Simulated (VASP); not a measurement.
# Ca2AsI (R-3m) in VASP: a series of runs

Runs on Ca2AsI. Level: r2SCAN. Tasks: single point.

All numbers are computed with VASP 6.6.1; they aren't measurements. Logs are shortened: lines on timing, memory, paths and dates and some standing lists are left out, and cuts for length are marked.

## 1. The cell of the first run

The structure is trigonal, space group R-3m (No. 166). The conventional cell has a = 4.617 Å, b = 4.617 Å, c = 23.404 Å, α = 90.00°, β = 90.00°, γ = 120.00°. Ca (site symmetry 3m) has 3 As at 3.06 Å and 3 I at 3.58 Å and 3 Ca at 4.03 Å within 4.1 Å. Within 4.0 Å of As (site symmetry -3m) lie 6 Ca at 3.06 Å. I (site symmetry -3m) has 6 Ca at 3.58 Å and 6 I at 4.62 Å and 6 As at 4.72 Å within 4.8 Å.

## 2. Single point, r2SCAN (strain +0.050 along x and y, +0.050 along z)

Contents of POSCAR:

```
Ca2AsI
1.0
    2.3084241588      1.3327693095      7.8015000000
   -2.3084241588      1.3327693095      7.8015000000
    0.0000000000     -2.6655386189      7.8015000000
Ca As I
2 1 1
Direct
    0.2313000000      0.2313000000      0.2313000000
    0.7687000000      0.7687000000      0.7687000000
    0.5000000000      0.5000000000      0.5000000000
    0.0000000000      0.0000000000      0.0000000000
```

Contents of INCAR.step1:

```
SYSTEM = Ca2AsI
PREC = Accurate
ENCUT = 520
ISMEAR = 0
SIGMA = 0.05
LREAL = .False.
LASPH = .True.
NELM = 100
NBANDS = 24
GGA = PE
ALGO = Normal
EDIFF = 1E-4
LWAVE = .True.
LCHARG = .False.
```

Contents of INCAR.step2:

```
SYSTEM = Ca2AsI
PREC = Accurate
ENCUT = 520
EDIFF = 1E-6
ISMEAR = 0
SIGMA = 0.05
LREAL = .False.
LASPH = .True.
NELM = 100
ALGO = Normal
ISIF = 2
LWAVE = .False.
LCHARG = .False.
METAGGA = R2SCAN
LMIXTAU = .True.
NBANDS = 24
ISTART = 1
```

Contents of KPOINTS:

```
regular mesh
0
Gamma
  6 6 6
  0 0 0
```

Potentials or basis: VASP PAW PBE potentials, release 64 (Ca_sv, As, I).

Command:

```
$ cat potpaw_PBE.64/Ca_sv/POTCAR potpaw_PBE.64/As/POTCAR potpaw_PBE.64/I/POTCAR > POTCAR
$ cp INCAR.step1 INCAR
$ mpirun -np 1 vasp_std > vasp.out
$ cp INCAR.step2 INCAR
$ mpirun -np 1 vasp_std > vasp.out
```

OUTCAR:

```text
SYSTEM = Ca2AsI
   PREC = Accurate
   ENCUT = 520
   EDIFF = 1E-6
   ISMEAR = 0
   LREAL = .False.
   LASPH = .True.
   NELM = 100
   ISIF = 2
   METAGGA = R2SCAN
   ISTART = 1

 ion  position               nearest neighbor table
   1  0.231  0.231  0.231-
   2  0.769  0.769  0.769-
   3  0.500  0.500  0.500-
   4  0.000  0.000  0.000-

  LATTYP: Found a trigonal (rhomboedric) cell.
 ALAT       =     8.2443009637
 COS(alpha) =     0.8431972980

  Lattice vectors:

 A1 = (   2.3084241588,   1.3327693095,   7.8015000000)
 A2 = (  -2.3084241588,   1.3327693095,   7.8015000000)
 A3 = (   0.0000000000,  -2.6655386189,   7.8015000000)

Analysis of symmetry for initial positions (statically):
=====================================================================
 Subroutine PRICEL returns:
 Original cell was already a primitive cell.

 Routine SETGRP: Setting up the symmetry group for a
 trigonal (rhombohedral) supercell.

 Subroutine GETGRP returns: Found 12 space group operations
 (whereof 12 operations were pure point group operations)
 out of a pool of 12 trial point group operations.

The static configuration has the point symmetry D_3d.

Analysis of symmetry for dynamics (positions and initial velocities):
=====================================================================
 Subroutine PRICEL returns:
 Original cell was already a primitive cell.

 Routine SETGRP: Setting up the symmetry group for a
 trigonal (rhombohedral) supercell.

 Subroutine GETGRP returns: Found 12 space group operations
 (whereof 12 operations were pure point group operations)
 out of a pool of 12 trial point group operations.

The dynamic configuration has the point symmetry D_3d.

 Subroutine INISYM returns: Found 12 space group operations
 (whereof 12 operations are pure point group operations),
 and found     1 'primitive' translations

----------------------------------------------------------------------------------------

                                     Primitive cell

  volume of cell :     144.0124
[... 78 lines left out ...]
   dimension x,y,z NGX =    64 NGY =   64 NGZ =   64
   dimension x,y,z NGXF=   128 NGYF=  128 NGZF=  128
   ions per type =               2   1   1
   NGX,Y,Z   is equivalent  to a cutoff of  12.91, 12.91, 12.91 a.u.
   NGXF,Y,Z  is equivalent  to a cutoff of  25.81, 25.81, 25.81 a.u.
 SYSTEM =  Ca2AsI
   PREC   = accura    normal or accurate (medium, high low for compatibility)
   ISTART =      1    job   : 0-new  1-cont  2-samecut
   ICHARG =      0    charge: 1-file 2-atom 10-const
   ISPIN  =      1    spin polarized calculation?
   LNONCOLLINEAR =      F non collinear calculations
   LSORBIT =      F    spin-orbit coupling
   LASPH  =      T    aspherical Exc in radial PAW
   ENCUT  =  520.0 eV  38.22 Ry    6.18 a.u.  15.33 15.33 15.33*2*pi/ulx,y,z
   NELM   =    100;   NELMIN=  2; NELMDL=  0     # of ELM steps
   EDIFF  = 0.1E-05   stopping-criterion for ELM
   LREAL  =      F    real-space projection
[... 7 lines left out ...]
   TEBEG  =    0.0;   TEEND  =   0.0 temperature during run
   PSTRESS=    0.0 pullay stress
   NELECT =      32.0000    total number of electrons
   NUPDOWN=      -1.0000    fix difference up-down
   EMIN   =  10.00;   EMAX   =-10.00  energy-range for DOS
   EFERMI =   0.00;   METHOD = LEGACY
   ISMEAR =     0;   SIGMA  =   0.05  broadening in eV -4-tet -1-fermi 0-gaus
   EFERMI_NEDOS =   21; number of points for ismear=-14 and -15
   IALGO  =     38    algorithm
   IMIX   =      4    mixing-type and parameters
     AMIX     =   0.40;   BMIX     =  1.00
     AMIX_MAG =   1.60;   BMIX_MAG =  1.00
  volume/ion in A,a.u.               =      36.00       242.96
  Fermi-wavevector in a.u.,A,eV,Ry     =   0.991573  1.873802 13.377489  0.983218
  Thomas-Fermi vector in A             =   2.123324
   LORBIT       =      0    0 simple, 1 ext, 2 COOP (PROOUT), +10 PAW based schemes
   METAGGA = R2SCAN    functional components
   LHFCALC =     F    Hartree Fock is set to
   AEXX    =    0.0000 exact exchange contribution
   IVDW    =     0    specifies the selected vdW correction
   LEPSILON=     F    determine dielectric tensor
   LRPA    =     F    only Hartree local field effects (RPA)
 non-spin polarized calculation
 Gauss-broadening in eV      SIGMA  =   0.05
  energy-cutoff  :      520.00
  volume of cell :      144.01
 maximum number of plane-waves:      3926
 NGX is ok and might be reduce to    64
   NGX = 31   NGY = 31   NGZ = 31

 number of electron      32.0000001 magnetization

 Free energy of the ion-electron system (eV)
  ---------------------------------------------------
  ext. energy  EPLUGINS =         0.00000000
  ---------------------------------------------------
  free energy    TOTEN  =       -59.61319200 eV

  energy without entropy =      -59.61319200  energy(sigma->0) =      -59.61319200

 E-fermi :   2.4686     XC(G=0):  -8.4274

 val. band max:        2.2278546725   @ k =   0.0000   0.0000   0.0000
 cond. band min:       4.2310975807   @ k =   0.5000   0.5000  -0.0000
 fundamental gap:      2.0032429082
 Fermi energy:         2.4686072762

 k-point     1 :       0.0000    0.0000    0.0000
  band No.  band energies     occupation
      1     -40.4728      2.00000
      2     -40.4683      2.00000
      3     -20.6442      2.00000
      4     -20.5954      2.00000
      5     -20.5501      2.00000
      6     -20.5501      2.00000
[... 637 lines left out ...]
     23       6.9375      0.00000
     24       7.0777      0.00000

 [... further k-points ...]

------------------------ aborting loop because EDIFF is reached ----------------------------------------

  FORCE on cell =-STRESS in cart. coord.  units (eV):
  Direction    XX          YY          ZZ          XY          YZ          ZX
  --------------------------------------------------------------------------------------
  -------------------------------------------------------------------------------------
  Total       -3.9524960     -3.9524960     -3.3350712      0.0000000     -0.0000000      0.0000000
  in kB      -43.9725914    -43.9725914    -37.1035736      0.0000000     -0.0000000      0.0000000
  external PRESSURE =     -41.6829188 kB  Pullay stress =       0.0000000 kB

 VOLUME and BASIS-vectors are now :
 -----------------------------------------------------------------------------
  energy-cutoff  :      520.00
  volume of cell :      144.01
      direct lattice vectors                 reciprocal lattice vectors
     2.308424159  1.332769309  7.801500000     0.216597976  0.125052900  0.042726826
    -2.308424159  1.332769309  7.801500000    -0.216597976  0.125052900  0.042726826
     0.000000000 -2.665538619  7.801500000     0.000000000 -0.250105799  0.042726826

 POSITION                                       TOTAL-FORCE (eV/Angst)
 -----------------------------------------------------------------------------------
      0.00000      0.00000      5.41346        -0.000000     -0.000000     -0.455748
      0.00000      0.00000     17.99104        -0.000000      0.000000      0.455748
      0.00000      0.00000     11.70225         0.000000     -0.000000     -0.000000
      0.00000      0.00000      0.00000        -0.000000     -0.000000     -0.000000
 -----------------------------------------------------------------------------------
    total drift:                                0.000000     -0.000000      0.000000

  FREE ENERGIE OF THE ION-ELECTRON SYSTEM (eV)
  ---------------------------------------------------
  free  energy   TOTEN  =       -59.6131919962 eV

  energy  without entropy=      -59.6131919962  energy(sigma->0) =      -59.61319200
```

OUTCAR.step1:

```text
SYSTEM = Ca2AsI
   PREC = Accurate
   ENCUT = 520
   ISMEAR = 0
   LREAL = .False.
   LASPH = .True.
[... 878 lines left out ...]
      0.00000      0.00000     17.99104        -0.000000      0.000000      0.421641
      0.00000      0.00000     11.70225        -0.000000      0.000000      0.000000
      0.00000      0.00000      0.00000         0.000000      0.000000      0.000000
 -----------------------------------------------------------------------------------
    total drift:                                0.000000     -0.000000      0.000000

  FREE ENERGIE OF THE ION-ELECTRON SYSTEM (eV)
  ---------------------------------------------------
  free  energy   TOTEN  =       -15.4662846896 eV

  energy  without entropy=      -15.4662846896  energy(sigma->0) =      -15.46628469
```

Run time: 24 min. Hardware: 1 thread of AMD EPYC 7R13 (Zen 3), shared host; peak memory 0.67 GiB.

Results:

```yaml
Free_energy: -59.6132 eV
Pressure: -4.2 GPa
Largest_force: 0.456 eV/Å
Band_gap_on_the_k_mesh: 2.00 eV (least direct gap 2.10 eV)
```

Forces on the atoms (eV/Å):
```
Ca   0.000  0.000 -0.456
Ca   0.000  0.000  0.456
As   0.000  0.000  0.000
I    0.000  0.000  0.000
```

Stress tensor (GPa, compression positive):
```
-4.40  0.00  0.00
 0.00 -4.40  0.00
 0.00  0.00 -3.71
```

Levels at points of the mesh, in eV from the valence-band top:
| k point | band 13 | band 14 | band 15 | band 16 | band 17 | band 18 | band 19 | band 20 |
| --- | --- | --- | --- | --- | --- | --- | --- | --- |
| (0.00, 0.00, 0.00) | -2.66 | -0.56 | 0.00 | 0.00 | 2.10 | 3.26 | 3.26 | 3.37 |
| (0.50, 0.00, 0.00) | -3.00 | -1.84 | -0.63 | -0.29 | 2.54 | 3.20 | 3.81 | 4.37 |
| (0.50, 0.50, 0.00) | -3.00 | -1.54 | -0.37 | -0.29 | 2.00 | 3.01 | 3.12 | 4.15 |
| (0.50, 0.50, 0.50) | -2.64 | -1.38 | -0.09 | -0.09 | 2.65 | 3.49 | 3.49 | 3.61 |

Caveat: the cell differs from its parent crystal (strain +0.050 along x and y, +0.050 along z); the cell stands under tension; the PAW data sets were made with another functional, which shifts forces and pressure a little; spin-orbit coupling is left out, which moves the levels of the heavy elements.

## 3. Single point, r2SCAN (strain +0.000 along x and y, +0.050 along z)

Contents of POSCAR:

```
Ca2AsI
1.0
    2.1984991988      1.2693041043      7.8015000000
   -2.1984991988      1.2693041043      7.8015000000
    0.0000000000     -2.5386082085      7.8015000000
Ca As I
2 1 1
Direct
    0.2313000000      0.2313000000      0.2313000000
    0.7687000000      0.7687000000      0.7687000000
    0.5000000000      0.5000000000      0.5000000000
    0.0000000000      0.0000000000      0.0000000000
```

Contents of INCAR.step1:

```
PREC = Accurate
ENCUT = 520
ISMEAR = 0
SIGMA = 0.05
LREAL = F
LASPH = T
NELM = 100
NBANDS = 24
GGA = PE
ALGO = Normal
EDIFF = 1E-4
LWAVE = T
LCHARG = F
```

Contents of INCAR.step2:

```
PREC = Accurate
ENCUT = 520
EDIFF = 1E-6
ISMEAR = 0
SIGMA = 0.05
LREAL = F
LASPH = T
NELM = 100
ALGO = Normal
ISIF = 2
LWAVE = F
LCHARG = F
METAGGA = R2SCAN
LMIXTAU = T
NBANDS = 24
ISTART = 1
```

Contents of KPOINTS:

```
Automatic mesh
0
Gamma
  6 6 6
```

Potentials or basis: VASP PAW PBE potentials, release 64 (Ca_sv, As, I).

Command:

```
$ cat potpaw_PBE.64/Ca_sv/POTCAR potpaw_PBE.64/As/POTCAR potpaw_PBE.64/I/POTCAR > POTCAR
$ cp INCAR.step1 INCAR
$ mpirun -np 1 vasp_std > vasp.out
$ cp INCAR.step2 INCAR
$ mpirun -np 1 vasp_std > vasp.out
```

Wall time 18 min (1 thread of AMD EPYC 7R13 (Zen 3), shared host); peak memory 0.67 GiB.

It converged, with:

```yaml
Free_energy: -59.8485 eV
Pressure: -1.6 GPa
Largest_force: 0.252 eV/Å
Band_gap_on_the_k_mesh: 1.82 eV (least direct gap 2.15 eV)
```

Forces in eV/Å, atoms in the order of the input:
```
Ca   0.000  0.000 -0.252
Ca   0.000  0.000  0.252
As   0.000  0.000  0.000
I    0.000  0.000  0.000
```

Stress tensor (GPa, compression positive):
```
-1.01  0.00  0.00
 0.00 -1.01  0.00
 0.00  0.00 -2.72
```

Levels at points of the mesh, in eV from the valence-band top:
```tsv
k point	band 12	band 13	band 14	band 15	band 16	band 17	band 18	band 19	band 20	band 21
(0.00, 0.00, 0.00)	-2.64	-2.64	-0.85	0.00	0.00	2.39	3.24	3.36	3.36	3.89
(0.50, 0.00, 0.00)	-3.77	-3.09	-2.08	-0.87	-0.33	2.40	3.24	3.69	4.57	4.58
(0.50, 0.50, 0.00)	-3.85	-3.09	-1.78	-0.62	-0.33	1.82	2.96	3.18	4.29	4.91
(0.50, 0.50, 0.50)	-2.62	-2.62	-1.73	-0.11	-0.11	2.86	3.60	3.60	3.73	4.37
```

Caveat: the cell differs from its parent crystal (strain +0.000 along x and y, +0.050 along z); the PAW data sets were made with another functional, which shifts forces and pressure a little; spin-orbit coupling is left out, which moves the levels of the heavy elements.

## 4. Single point, r2SCAN (strain +0.025 along x and y, +0.000 along z)

Contents of POSCAR:

```
Ca2AsI
1.0
    2.2534616788      1.3010367069      7.4300000000
   -2.2534616788      1.3010367069      7.4300000000
    0.0000000000     -2.6020734137      7.4300000000
Ca As I
2 1 1
Direct
    0.2313000000      0.2313000000      0.2313000000
    0.7687000000      0.7687000000      0.7687000000
    0.5000000000      0.5000000000      0.5000000000
    0.0000000000      0.0000000000      0.0000000000
```

Contents of INCAR.step1:

```
ALGO = Normal
EDIFF = 1E-4
ENCUT = 520
GGA = PE
ISMEAR = 0
LASPH = T
LCHARG = F
LREAL = F
LWAVE = T
NBANDS = 24
NELM = 100
PREC = Accurate
SIGMA = 0.05
```

Contents of INCAR.step2:

```
ALGO = Normal
EDIFF = 1E-7
ENCUT = 520
ISIF = 2
ISMEAR = 0
ISTART = 1
LASPH = T
LCHARG = T
LELF = T
LMIXTAU = T
LREAL = F
LVHAR = T
LWAVE = F
METAGGA = R2SCAN
NBANDS = 24
NELM = 100
PREC = Accurate
SIGMA = 0.05
```

Contents of KPOINTS:

```
k-points
0
Gamma
  6 6 6
```

Command:

```
$ cat potpaw_PBE.64/Ca_sv/POTCAR potpaw_PBE.64/As/POTCAR potpaw_PBE.64/I/POTCAR > POTCAR
$ cp INCAR.step1 INCAR
$ mpirun -np 1 vasp_std > vasp.out
$ cp INCAR.step2 INCAR
$ mpirun -np 1 vasp_std > vasp.out
```

It took 18 min on 1 thread of AMD EPYC 7R13 (Zen 3), shared host; peak memory 0.58 GiB.

It converged, with:

```yaml
Free_energy: -59.8521 eV
Pressure: -1.8 GPa
Largest_force: 0.137 eV/Å
Band_gap_on_the_k_mesh: 1.97 eV (least direct gap 2.26 eV)
```

Forces in eV/Å, atoms in the order of the input:
```
Ca   0.000  0.000 -0.137
Ca   0.000  0.000  0.137
As   0.000  0.000  0.000
I    0.000  0.000  0.000
```

Stress tensor (GPa, compression positive):
```
-2.25  0.00  0.00
 0.00 -2.25  0.00
 0.00  0.00 -0.85
```

Levels at points of the mesh, in eV from the valence-band top:
```csv
k point,band 14,band 15,band 16,band 17,band 18,band 19
"(0.00, 0.00, 0.00)",-0.40,0.00,0.00,2.57,3.33,3.33
"(0.50, 0.00, 0.00)",-1.90,-0.62,-0.29,2.64,3.36,4.18
"(0.50, 0.50, 0.00)",-1.50,-0.29,-0.29,1.97,3.26,3.45
"(0.50, 0.50, 0.50)",-1.37,-0.14,-0.14,2.80,3.63,3.63
```

Caveat: the cell differs from its parent crystal (strain +0.025 along x and y, +0.000 along z); the PAW data sets were made with another functional, which shifts forces and pressure a little; spin-orbit coupling is left out, which moves the levels of the heavy elements.

## 5. Summary

```tsv
cell	gap on the mesh (eV)	pressure (GPa)	largest force (eV/Å)
a = 8.244 Å, angles 32.5°, 4 atoms	2.00	-4.2	0.46
a = 8.204 Å, angles 31.1°, 4 atoms	1.82	-1.6	0.25
a = 7.872 Å, angles 33.3°, 4 atoms	1.97	-1.8	0.14
```

Alike in all rows: task single point; level r2SCAN; potentials or basis VASP PAW PBE potentials, release 64 (Ca_sv, As, I); no spin polarisation; k mesh 6 × 6 × 6; cutoff (eV) 520; smearing gaussian 0.05 eV.

Caveats: the PAW data sets were made with another functional, which shifts forces and pressure a little; spin-orbit coupling is left out, which moves the levels of the heavy elements; the cell stands under tension (at least some runs).

Absolute energies hang on the potentials; compare differences alone.
